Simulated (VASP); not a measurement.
# CeSb12Os4 (Im-3) in VASP: single point with r2SCAN

Aim: the single point of CeSb12Os4 with r2SCAN.

Program: VASP 6.6.1. These are calculated values, not measurements. Logs are shortened: lines on timing, memory, paths and dates and some standing lists are left out, and cuts for length are marked.

### 1 The cell of the first run

It takes space group Im-3 (No. 204, cubic). Conventional cell: a = 9.357 Å, b = 9.357 Å, c = 9.357 Å, α = 90.00°, β = 90.00°, γ = 90.00°. Ce (site symmetry m-3) has 12 Sb at 3.51 Å and 8 Os at 4.05 Å within 4.6 Å. Within 3.5 Å of Sb (site symmetry m) lie 2 Os at 2.64 Å and 2 Sb at 2.94 to 2.99 Å. Within 3.5 Å of Os (site symmetry -3) lie 6 Sb at 2.64 Å.

### 2 Single point, r2SCAN, collinear spin, ferromagnetic start

Contents of POSCAR:

```
CeSb12Os4
1.0
   -4.6786586974      4.6786586974      4.6786586974
    4.6786586974     -4.6786586974      4.6786586974
    4.6786586974      4.6786586974     -4.6786586974
Ce Sb Os
1 12 4
Direct
    0.0000000000      0.0000000000      0.0000000000
    0.3403033110      0.1834110044      0.8431076934
    0.6596966890      0.8165889956      0.1568923066
    0.6596966890      0.5028043824      0.8431076934
    0.3403033110      0.4971956176      0.1568923066
    0.1834110044      0.8431076934      0.3403033110
    0.8165889956      0.1568923066      0.6596966890
    0.5028043824      0.8431076934      0.6596966890
    0.4971956176      0.1568923066      0.3403033110
    0.8431076934      0.3403033110      0.1834110044
    0.1568923066      0.6596966890      0.8165889956
    0.8431076934      0.6596966890      0.5028043824
    0.1568923066      0.3403033110      0.4971956176
    0.0000000000      0.0000000000      0.5000000000
    0.5000000000      0.0000000000      0.0000000000
    0.0000000000      0.5000000000      0.0000000000
    0.5000000000      0.5000000000      0.5000000000
```

Contents of INCAR.step1:

```
SYSTEM = CeSb12Os4
ALGO = Normal ; EDIFF = 1E-4
ENCUT = 520 ; GGA = PE
ISMEAR = 0 ; ISPIN = 2
KPAR = 4 ; LASPH = .True.
LCHARG = .False. ; LMAXMIX = 6
LREAL = Auto ; LWAVE = .True.
MAGMOM = 1 0 0 0 0 0 0 0 0 0 0 0 0 0 0 0 0 ; NBANDS = 70
NELM = 150 ; PREC = Accurate
SIGMA = 0.1
```

Contents of INCAR.step2:

```
SYSTEM = CeSb12Os4
ALGO = Normal ; EDIFF = 1E-7
ENCUT = 520 ; ISIF = 2
ISMEAR = 0 ; ISPIN = 2
ISTART = 1 ; KPAR = 4
LASPH = .True. ; LCHARG = .True.
LMAXMIX = 6 ; LMIXTAU = .True.
LORBIT = 11 ; LREAL = Auto
LVHAR = .True. ; LWAVE = .False.
MAGMOM = 1 0 0 0 0 0 0 0 0 0 0 0 0 0 0 0 0 ; METAGGA = R2SCAN
NBANDS = 70 ; NELM = 150
PREC = Accurate ; SIGMA = 0.1
```

Contents of KPOINTS:

```
k-points
0
Gamma
  6 6 6
  0 0 0
```

Potentials or basis: VASP PAW PBE potentials, release 64 (Ce, Sb, Os).

Command:

```
> cat potpaw_PBE.64/Ce/POTCAR potpaw_PBE.64/Sb/POTCAR potpaw_PBE.64/Os/POTCAR > POTCAR
> cp INCAR.step1 INCAR
> mpirun -np 4 vasp_std > vasp.out
> cp INCAR.step2 INCAR
> mpirun -np 4 vasp_std > vasp.out
```

OUTCAR:

```text
SYSTEM = CeSb12Os4
   EDIFF = 1E-7
   ENCUT = 520
   ISIF = 2
   ISMEAR = 0
   ISPIN = 2
   ISTART = 1
   LASPH = .True.
   LORBIT = 11
   LREAL = Auto
   METAGGA = R2SCAN
   NELM = 150
   PREC = Accurate

 ion  position               nearest neighbor table
   1  0.000  0.000  0.000-
   2  0.340  0.183  0.843-  14 2.64  15 2.64   5 2.94   4 2.99  13 3.54  10 3.54   8 3.54   6 3.54

   3  0.660  0.817  0.157-  14 2.64  15 2.64   4 2.94   5 2.99  12 3.54   7 3.54   9 3.54  11 3.54

   4  0.660  0.503  0.843-  16 2.64  17 2.64   3 2.94   2 2.99   7 3.54  10 3.54   9 3.54  13 3.54
[... 19 lines left out ...]
  14  0.000  0.000  0.500-   2 2.64   3 2.64   6 2.64   7 2.64  12 2.64  13 2.64
  15  0.500  0.000  0.000-   2 2.64   3 2.64   8 2.64   9 2.64  10 2.64  11 2.64
  16  0.000  0.500  0.000-   4 2.64   5 2.64   6 2.64   7 2.64  10 2.64  11 2.64
  17  0.500  0.500  0.500-   4 2.64   5 2.64   8 2.64   9 2.64  12 2.64  13 2.64

  LATTYP: Found a body centered cubic cell.
 ALAT       =     9.3573173948

  Lattice vectors:

 A1 = (  -4.6786586974,   4.6786586974,   4.6786586974)
 A2 = (   4.6786586974,  -4.6786586974,   4.6786586974)
 A3 = (   4.6786586974,   4.6786586974,  -4.6786586974)

Analysis of symmetry for initial positions (statically):
=====================================================================
 Subroutine PRICEL returns:
 Original cell was already a primitive cell.

 Routine SETGRP: Setting up the symmetry group for a
 body centered cubic supercell.

 Subroutine GETGRP returns: Found 24 space group operations
 (whereof 24 operations were pure point group operations)
 out of a pool of 48 trial point group operations.

The static configuration has the point symmetry T_h .

Analysis of symmetry for dynamics (positions and initial velocities):
=====================================================================
 Subroutine PRICEL returns:
 Original cell was already a primitive cell.

 Routine SETGRP: Setting up the symmetry group for a
 body centered cubic supercell.

 Subroutine GETGRP returns: Found 24 space group operations
 (whereof 24 operations were pure point group operations)
 out of a pool of 48 trial point group operations.

The dynamic configuration has the point symmetry T_h .

Analysis of structural, dynamic, and magnetic symmetry:
=====================================================================
 Subroutine PRICEL returns:
 Original cell was already a primitive cell.

 Routine SETGRP: Setting up the symmetry group for a
 body centered cubic supercell.

 Subroutine GETGRP returns: Found 24 space group operations
 (whereof 24 operations were pure point group operations)
 out of a pool of 48 trial point group operations.

The overall configuration has the point symmetry T_h .

 Subroutine INISYM returns: Found 24 space group operations
 (whereof 24 operations are pure point group operations),
 and found     1 'primitive' translations

----------------------------------------------------------------------------------------

                                     Primitive cell

  volume of cell :     409.6605

  direct lattice vectors                    reciprocal lattice vectors
    -4.678658697  4.678658697  4.678658697     0.000000000  0.106868236  0.106868236
     4.678658697 -4.678658697  4.678658697     0.106868236  0.000000000  0.106868236
     4.678658697  4.678658697 -4.678658697     0.106868236  0.106868236  0.000000000

  length of vectors
     8.103674575  8.103674575  8.103674575     0.151134508  0.151134508  0.151134508

  position of ions in fractional coordinates (direct lattice)
     0.000000000  0.000000000  0.000000000
     0.340303311  0.183411004  0.843107693
     0.659696689  0.816588996  0.156892307
     0.659696689  0.502804382  0.843107693
     0.340303311  0.497195618  0.156892307
     0.183411004  0.843107693  0.340303311
[... 9 lines left out ...]
     0.000000000  0.500000000  0.000000000
     0.500000000  0.500000000  0.500000000

  ion indices of the primitive-cell ions
   primitive index   ion index
                 1           1
                 2           2
                 3           3
                 4           4
                 5           5
                 6           6
[... 9 lines left out ...]
                16          16
                17          17

----------------------------------------------------------------------------------------

 KPOINTS: k-points

Automatic generation of k-mesh.
 Grid dimensions read from file:
 generate k-points for:    6    6    6

 Generating k-lattice:

  Cartesian coordinates                     Fractional coordinates (reciprocal lattice)
     0.000000000  0.017811373  0.017811373     0.166666667  0.000000000  0.000000000
     0.017811373  0.000000000  0.017811373     0.000000000  0.166666667  0.000000000
     0.017811373  0.017811373  0.000000000     0.000000000  0.000000000  0.166666667

  Length of vectors
     0.025189085  0.025189085  0.025189085

  Shift w.r.t. Gamma in fractional coordinates (k-lattice)
     0.000000000  0.000000000  0.000000000

 Subroutine IBZKPT returns following result:
 ===========================================

 Found     18 irreducible k-points:

 Following reciprocal coordinates:
            Coordinates               Weight
  0.000000  0.000000  0.000000      1.000000
  0.166667  0.000000  0.000000     12.000000
  0.333333  0.000000  0.000000     12.000000
  0.500000  0.000000  0.000000      6.000000
  0.166667  0.166667  0.000000     24.000000
  0.333333  0.166667  0.000000     24.000000
[... 10 lines left out ...]
  0.500000  0.500000  0.333333     12.000000
  0.500000  0.500000  0.500000      1.000000
   k-points           NKPTS =     18   k-points in BZ     NKDIM =     18   number of bands    NBANDS=     70
   number of dos      NEDOS =    301   number of ions     NIONS =     17
   total plane-waves  NPLWV = 216000
   dimension x,y,z NGX =    60 NGY =   60 NGZ =   60
   dimension x,y,z NGXF=   120 NGYF=  120 NGZF=  120
   ions per type =               1  12   4
   NGX,Y,Z   is equivalent  to a cutoff of  12.31, 12.31, 12.31 a.u.
   NGXF,Y,Z  is equivalent  to a cutoff of  24.62, 24.62, 24.62 a.u.
 SYSTEM =  CeSb12Os4
   PREC   = accura    normal or accurate (medium, high low for compatibility)
   ISTART =      1    job   : 0-new  1-cont  2-samecut
   ICHARG =      0    charge: 1-file 2-atom 10-const
   ISPIN  =      2    spin polarized calculation?
   LNONCOLLINEAR =      F non collinear calculations
   LSORBIT =      F    spin-orbit coupling
   LASPH  =      T    aspherical Exc in radial PAW
   ENCUT  =  520.0 eV  38.22 Ry    6.18 a.u.  15.07 15.07 15.07*2*pi/ulx,y,z
   NELM   =    150;   NELMIN=  2; NELMDL=  0     # of ELM steps
   EDIFF  = 0.1E-06   stopping-criterion for ELM
   LREAL  =      T    real-space projection
   EDIFFG = 0.1E-05   stopping-criterion for IOM
   NSW    =      0    number of steps for IOM
   IBRION =     -1    ionic relax: 0-MD 1-quasi-New 2-CG
   NFREE  =      0    steps in history (QN), initial steepest desc. (CG)
   ISIF   =      2    stress and relaxation
   ISYM   =      2    0-nonsym 1-usesym 2-fastsym
   POTIM  = 0.5000    time-step for ionic-motion
   TEBEG  =    0.0;   TEEND  =   0.0 temperature during run
   PSTRESS=    0.0 pullay stress
   NELECT =     104.0000    total number of electrons
   NUPDOWN=      -1.0000    fix difference up-down
   EMIN   =  10.00;   EMAX   =-10.00  energy-range for DOS
   EFERMI =   0.00;   METHOD = LEGACY
   ISMEAR =     0;   SIGMA  =   0.10  broadening in eV -4-tet -1-fermi 0-gaus
   EFERMI_NEDOS =   21; number of points for ismear=-14 and -15
   IALGO  =     38    algorithm
   IMIX   =      4    mixing-type and parameters
     AMIX     =   0.40;   BMIX     =  1.00
     AMIX_MAG =   1.60;   BMIX_MAG =  1.00
  volume/ion in A,a.u.               =      24.10       162.62
  Fermi-wavevector in a.u.,A,eV,Ry     =   1.036600  1.958890 14.620001  1.074540
  Thomas-Fermi vector in A             =   2.170998
   LORBIT       =     11    0 simple, 1 ext, 2 COOP (PROOUT), +10 PAW based schemes
   METAGGA = R2SCAN    functional components
   LHFCALC =     F    Hartree Fock is set to
   AEXX    =    0.0000 exact exchange contribution
   IVDW    =     0    specifies the selected vdW correction
   LEPSILON=     F    determine dielectric tensor
   LRPA    =     F    only Hartree local field effects (RPA)
 spin polarized calculation
 Gauss-broadening in eV      SIGMA  =   0.10
  energy-cutoff  :      520.00
  volume of cell :      409.66
 maximum number of plane-waves:     11086
   NGX = 31   NGY = 31   NGZ = 31

 number of electron     103.9999991 magnetization       0.0000955

 number of electron     103.9999991 magnetization      -0.0001276

 Free energy of the ion-electron system (eV)
  ---------------------------------------------------
  ext. energy  EPLUGINS =         0.00000000
  ---------------------------------------------------
  free energy    TOTEN  =      -555.42267199 eV

  energy without entropy =     -555.41199301  energy(sigma->0) =     -555.41733250

 E-fermi :   7.9290     XC(G=0): -11.2763

 val. band max:        7.8915063849   @ k =   0.1667   0.0000   0.0000
 cond. band min:       8.0599432389   @ k =   0.0000   0.0000   0.0000
 fundamental gap:      0.1684368540
 Fermi energy:         7.9290460978

 spin component 1

 k-point     1 :       0.0000    0.0000    0.0000
  band No.  band energies     occupation
      1     -28.6423      1.00000
      2     -10.9998      1.00000
      3     -10.9998      1.00000
      4     -10.9998      1.00000
      5      -4.8174      1.00000
      6      -2.7348      1.00000
[... 1195 lines left out ...]
     63      10.0922      0.00000
     64      10.0922      0.00000
 Fermi energy:         7.9290460978

 spin component 2

 k-point     1 :       0.0000    0.0000    0.0000
  band No.  band energies     occupation
      1     -28.6423      1.00000
      2     -10.9998      1.00000
      3     -10.9998      1.00000
      4     -10.9998      1.00000
      5      -4.8174      1.00000
      6      -2.7348      1.00000
[... 1195 lines left out ...]
     63      10.0922      0.00000
     64      10.0922      0.00000
 [bands above 64 left out]

------------------------ aborting loop because EDIFF is reached ----------------------------------------

  FORCE on cell =-STRESS in cart. coord.  units (eV):
  Direction    XX          YY          ZZ          XY          YZ          ZX
  --------------------------------------------------------------------------------------
  -------------------------------------------------------------------------------------
  Total       -1.4741453     -1.4741453     -1.4741453     -0.0000000      0.0000000      0.0000000
  in kB       -5.7653646     -5.7653646     -5.7653646     -0.0000000      0.0000000      0.0000000
  external PRESSURE =      -5.7653646 kB  Pullay stress =       0.0000000 kB

 VOLUME and BASIS-vectors are now :
 -----------------------------------------------------------------------------
  energy-cutoff  :      520.00
  volume of cell :      409.66
      direct lattice vectors                 reciprocal lattice vectors
    -4.678658697  4.678658697  4.678658697     0.000000000  0.106868236  0.106868236
     4.678658697 -4.678658697  4.678658697     0.106868236  0.000000000  0.106868236
     4.678658697  4.678658697 -4.678658697     0.106868236  0.106868236  0.000000000

 POSITION                                       TOTAL-FORCE (eV/Angst)
 -----------------------------------------------------------------------------------
      0.00000      0.00000      0.00000        -0.000000      0.000000     -0.000000
      3.21057      4.67866     -1.49433         0.011563      0.000000     -0.125950
      1.46809     -0.00000      6.17299        -0.011563     -0.000000      0.125950
      3.21057      4.67866      1.49433         0.011563      0.000000      0.125950
      1.46809     -0.00000      3.18433        -0.011563      0.000000     -0.125950
      4.67866     -1.49433      3.21057         0.000000     -0.125950      0.011563
[... 9 lines left out ...]
      2.33933     -2.33933      2.33933        -0.000000      0.000000     -0.000000
      2.33933      2.33933      2.33933         0.000000      0.000000     -0.000000
 -----------------------------------------------------------------------------------
    total drift:                               -0.000000     -0.000000     -0.000000

  FREE ENERGIE OF THE ION-ELECTRON SYSTEM (eV)
  ---------------------------------------------------
  free  energy   TOTEN  =      -555.4226719913 eV

  energy  without entropy=     -555.4119930089  energy(sigma->0) =     -555.41733250

 total charge

# of ion       s       p       d       f       tot
--------------------------------------------------
    1        2.075   5.719   0.639   1.112   9.545
    2        1.122   1.248   0.067   0.000   2.436
    3        1.122   1.248   0.067   0.000   2.436
    4        1.122   1.248   0.067   0.000   2.436
    5        1.122   1.248   0.067   0.000   2.436
    6        1.122   1.248   0.067   0.000   2.436
[... 9 lines left out ...]
   16        0.562   0.608   6.257   0.000   7.427
   17        0.562   0.608   6.257   0.000   7.427
--------------------------------------------------
tot         17.782  23.130  26.465   1.112  68.489

 magnetization (x)

# of ion       s       p       d       f       tot
--------------------------------------------------
    1       -0.000  -0.000  -0.000  -0.000  -0.000
    2       -0.000  -0.000  -0.000   0.000  -0.000
    3       -0.000  -0.000  -0.000   0.000  -0.000
    4       -0.000  -0.000  -0.000   0.000  -0.000
    5       -0.000  -0.000  -0.000   0.000  -0.000
    6       -0.000  -0.000  -0.000   0.000  -0.000
[... 9 lines left out ...]
   16       -0.000  -0.000   0.000   0.000   0.000
   17       -0.000  -0.000   0.000   0.000   0.000
--------------------------------------------------
tot         -0.000  -0.000   0.000  -0.000  -0.000
```

Run time: 42 min. Hardware: 4 MPI ranks of Intel Xeon Platinum 8488C (Sapphire Rapids), shared host; peak memory 1.3 GiB.

What came out:

```
Free energy                                           : -555.4227 eV
Pressure                                              : -0.6 GPa
Largest force                                         : 0.126 eV/Å
Band gap on the k mesh                                : zero (filled and empty bands touch)
Net moment                                            : 0.00 μB per cell
Valence electrons inside the program's atomic spheres : Ce 9.54; Sb 2.44; Os 7.43
```

Forces on the atoms (eV/Å):
```
Ce   0.000  0.000  0.000
Sb   0.012  0.000 -0.126
Sb  -0.012  0.000  0.126
Sb   0.012  0.000  0.126
Sb  -0.012  0.000 -0.126
Sb   0.000 -0.126  0.012
Sb   0.000  0.126 -0.012
Sb   0.000  0.126  0.012
Sb   0.000 -0.126 -0.012
Sb  -0.126  0.012  0.000
Sb   0.126 -0.012  0.000
Sb   0.126  0.012  0.000
Sb  -0.126 -0.012  0.000
Os   0.000  0.000  0.000
Os   0.000  0.000  0.000
Os   0.000  0.000  0.000
Os   0.000  0.000  0.000
```

Caveat: the magnetic or orbital state may not be the lowest; the PAW data sets were made with another functional, which shifts forces and pressure a little; spin-orbit coupling is left out, which moves the levels of the heavy elements; without U or exact exchange the f levels are misplaced, which can shift volumes. The state reached can hang on the start; a lower one may exist.
